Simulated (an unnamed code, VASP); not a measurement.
# BAs in two plane-wave programs, part 3 of 3

Aim: how closely do two programs agree when they are given the same cell, functional and k mesh? The cell is taken from a series of runs on this material, whose earlier steps may have relaxed, scaled, displaced or heated it; both programs get it as it stands.

VASP 6.6.1 and the unnamed code.

So far: Set-up; the unnamed code: zone-centre phonons, LDA; VASP: zone-centre phonons, LDA.

## (3) VASP: zone-centre phonons, LDA (continued)

Level of this step: LDA; plane waves and PAW (B, As) (VASP).

OUTCAR, selected parts (step 3):

```text
ion  position               nearest neighbor table
   1  0.000  0.000  0.000-   2 2.05   2 2.05   2 2.05   2 2.05
   2  0.250  0.250  0.250-   1 2.05   1 2.05   1 2.05   1 2.05

  LATTYP: Found a face centered cubic cell.
 ALAT       =     4.7309189340

 Subroutine GETGRP returns: Found 24 space group operations
 (whereof 24 operations were pure point group operations)

The static configuration has the point symmetry T_d .

 Found     29 irreducible k-points:

   k-points           NKPTS =     29   k-points in BZ     NKDIM =     29   number of bands    NBANDS=     10

   dimension x,y,z NGX =    24 NGY =   24 NGZ =   24
   dimension x,y,z NGXF=    48 NGYF=   48 NGZF=   48

   ENCUT  =  500.0 eV  36.75 Ry    6.06 a.u.   6.10  6.10  6.10*2*pi/ulx,y,z

   NELECT =       8.0000    total number of electrons

 k-points in reciprocal lattice and weights: Automatic mesh
   0.00000000  0.00000000  0.00000000       0.002
   0.12500000  0.00000000  0.00000000       0.016
   0.25000000  0.00000000  0.00000000       0.016
   0.37500000  0.00000000  0.00000000       0.016
   0.50000000  0.00000000  0.00000000       0.008
   0.12500000  0.12500000  0.00000000       0.012
   0.25000000  0.12500000  0.00000000       0.047
   0.37500000  0.12500000  0.00000000       0.047
   0.50000000  0.12500000  0.00000000       0.047
[...]
-0.37500000  0.50000000  0.12500000       0.023
  -0.25000000  0.50000000  0.25000000       0.012

 average (electrostatic) potential at core
       1 -31.5786       2 -51.6987

  Total        0.1551236      0.1551236      0.1551236     -0.0000000      0.0000000      0.0000000
  in kB        9.3888416      9.3888416      9.3888416     -0.0000000      0.0000000      0.0000000
  external PRESSURE =       9.3888416 kB  Pullay stress =       0.0000000 kB

  energy-cutoff  :      500.00
  volume of cell :       26.47
      direct lattice vectors                 reciprocal lattice vectors
    -2.365459467  0.000000000  2.365459467    -0.211375425 -0.211375425  0.211375425
     0.000000000  2.365459467  2.365459467     0.211375425  0.211375425  0.211375425
    -2.365459467  2.365459467  0.000000000    -0.211375425  0.211375425 -0.211375425

 POSITION                                       TOTAL-FORCE (eV/Angst)
 -----------------------------------------------------------------------------------
      0.00000      0.00000      0.00000         0.000000     -0.000000     -0.000000
     -1.18273      1.18273      1.18273        -0.000000      0.000000      0.000000
 -----------------------------------------------------------------------------------
    total drift:                               -0.000000      0.000000      0.000000

 MACROSCOPIC STATIC DIELECTRIC TENSOR (including local field effects in DFT)
 ------------------------------------------------------
          10.011457     0.000000     0.000000
           0.000000    10.011457     0.000000
          -0.000000    -0.000000    10.011457
 ------------------------------------------------------

 PIEZOELECTRIC TENSOR (including local field effects)  for field in x, y, z        (C/m^2)
          XX          YY          ZZ          XY          YZ          ZX
  --------------------------------------------------------------------------------
  x     0.00000     0.00000     0.00000     0.00000    -0.11687     0.00000
  y    -0.00000     0.00000     0.00000     0.00000     0.00000    -0.11687
  z    -0.00000    -0.00000     0.00000    -0.11687     0.00000     0.00000

 BORN EFFECTIVE CHARGES (including local field effects) (in |e|, cummulative output)
 ---------------------------------------------------------------------------------
 ion    1
    1    -0.57684    -0.00000     0.00000
    2     0.00000    -0.57684     0.00000
    3     0.00000     0.00000    -0.57684
 ion    2
    1     0.57684     0.00000    -0.00000
    2    -0.00000     0.57684    -0.00000
    3    -0.00000     0.00000     0.57684

 Eigenvectors and eigenvalues of the dynamical matrix
 ----------------------------------------------------

   1 f  =   21.150632 THz   132.893342 2PiTHz  705.509150 cm-1    87.471947 meV
             X         Y         Z           dx          dy          dz
      0.000000  0.000000  0.000000    -0.000000   -0.934796    0.000000
     -1.182730  1.182730  1.182730    -0.000000    0.355184    0.000000

   2 f  =   21.150632 THz   132.893342 2PiTHz  705.509150 cm-1    87.471947 meV
             X         Y         Z           dx          dy          dz
      0.000000  0.000000  0.000000     0.934796    0.000000    0.000000
     -1.182730  1.182730  1.182730    -0.355184    0.000000    0.000000

   3 f  =   21.150632 THz   132.893342 2PiTHz  705.509150 cm-1    87.471947 meV
             X         Y         Z           dx          dy          dz
      0.000000  0.000000  0.000000    -0.000000    0.000000    0.934796
     -1.182730  1.182730  1.182730    -0.000000    0.000000   -0.355184

   4 f/i=    0.001757 THz     0.011038 2PiTHz    0.058599 cm-1     0.007265 meV
             X         Y         Z           dx          dy          dz
      0.000000  0.000000  0.000000    -0.312284   -0.056109   -0.159645
     -1.182730  1.182730  1.182730    -0.821888   -0.147671   -0.420164

   5 f/i=    0.001757 THz     0.011038 2PiTHz    0.058599 cm-1     0.007265 meV
             X         Y         Z           dx          dy          dz
      0.000000  0.000000  0.000000    -0.168769    0.078869    0.302412
     -1.182730  1.182730  1.182730    -0.444176    0.207572    0.795905

   6 f/i=    0.001757 THz     0.011038 2PiTHz    0.058599 cm-1     0.007265 meV
             X         Y         Z           dx          dy          dz
      0.000000  0.000000  0.000000     0.012323   -0.341742    0.096004
     -1.182730  1.182730  1.182730     0.032433   -0.899417    0.252668

 MACROSCOPIC STATIC DIELECTRIC TENSOR IONIC CONTRIBUTION
 ------------------------------------------------------
           0.131505    -0.000000    -0.000000
          -0.000000     0.131505    -0.000000
          -0.000000    -0.000000     0.131505
 ------------------------------------------------------

 ELASTIC MODULI CONTR FROM IONIC RELAXATION (kBar)
 Direction    XX          YY          ZZ          XY          YZ          ZX
 --------------------------------------------------------------------------------
 XX          -0.0000     -0.0000     -0.0000     -0.0000      0.0000     -0.0000
 YY          -0.0000     -0.0000     -0.0000     -0.0000     -0.0000     -0.0000
 ZZ          -0.0000     -0.0000     -0.0000     -0.0000     -0.0000     -0.0000
 XY          -0.0000     -0.0000     -0.0000   -208.9669      0.0000      0.0000
 YZ           0.0000     -0.0000     -0.0000      0.0000   -208.9669      0.0000
 ZX          -0.0000     -0.0000     -0.0000      0.0000      0.0000   -208.9669
 --------------------------------------------------------------------------------

 PIEZOELECTRIC TENSOR IONIC CONTR  for field in x, y, z        (C/m^2)
          XX          YY          ZZ          XY          YZ          ZX
  --------------------------------------------------------------------------------
  x    -0.00000     0.00000     0.00000    -0.00000     0.15598     0.00000
  y     0.00000     0.00000     0.00000    -0.00000    -0.00000     0.15598
  z     0.00000     0.00000     0.00000     0.15598    -0.00000     0.00000
```

Energies printed during the response cycles are not total energies of the cell.

## (4) Comparison

Known differences besides the potentials themselves: fixed occupations in the unnamed code, narrow Gaussian smearing in VASP; VASP's run holds the zone centre alone; VASP's response is taken on the typed mesh, the unnamed code refines its own for the field response alone; the data sets hold 18 valence electrons in the unnamed code (on norm-conserving files, of PseudoDojo where its log says so) and 8 in VASP; the cutoff is 1088.45 eV in the unnamed code and 500 eV in VASP; VASP's log shows a relativistic correction to its local exchange, the unnamed code's none. Total energies have different zeros and are not compared.

Both answers:

```
                                     quantity  unnamed  VASP  difference
                                        ε∞ xx    9.60  10.01     -4.11 %
                                        ε∞ yy    9.60  10.01     -4.11 %
                                        ε∞ zz    9.60  10.01     -4.11 %
 Born charge of B1 (mean of the diagonal) (e)   -0.54  -0.58       +0.04
Born charge of As2 (mean of the diagonal) (e)    0.54   0.58       -0.04
                   optical mode 1 to 3 (cm⁻¹)   701.3  705.5     -0.60 %
```

Modes are paired by rising frequency, not by their patterns, so a pair may set unlike modes beside each other; they are those without the splitting of longitudinal modes.

## (5) What came out

```yaml
r_m_s_difference_of_the_optical_zone_centre_modes_each_program_s_sorted_by_frequency_zone_centre_phonons_lda: 4.2 cm⁻¹
difference_in_eps_infinity_xx_zone_centre_phonons_lda: -4.1 %
```

The r.m.s. difference of the optical zone-centre modes, each program's sorted by frequency is 4.2 cm⁻¹ (zone-centre phonons, LDA). The data sets hold unlike numbers of valence electrons (18 in the unnamed code and 8 in VASP), so part of the differences may come from the potentials. Among the rows given in per cent, the largest difference of the zone-centre phonons, LDA pair is in ε∞ xx, -4.1 %. Such differences can come from data sets, numerical settings and the points named under the comparisons, not from the functional's error against experiment.

Wall times of the underlying runs (LDA, BAs, 2 atoms, k-mesh 8×8×8), on shared hosts:

| program | run | cutoff | q-mesh | hardware | wall time |
| --- | --- | --- | --- | --- | --- |
| VASP | DFPT phonons and dielectric response | 500 eV | – | 2 MPI ranks of Intel Xeon at 3.10GHz (Skylake/Cascade Lake) | not given |
| unnamed code | DFPT phonons | 1088.5 eV | 4×4×4 | 4 threads of Arm Neoverse V1 | 2.3 min |

[Lines on the potential files, build, host, timing and source positions are cut from VASP's logs without a mark.]

[Logs are printed without paths, hosts, clocks, repeated set-up lines and the standing remarks that a program may print on its own settings, such as how far it seeks lower states.]

[Hosts, paths, dates, database ids (printed as entryN), source tags and the programs' standing remarks are cut or masked in the printed files.]

[VASP runs that did not converge can be left out without a line of their own.]
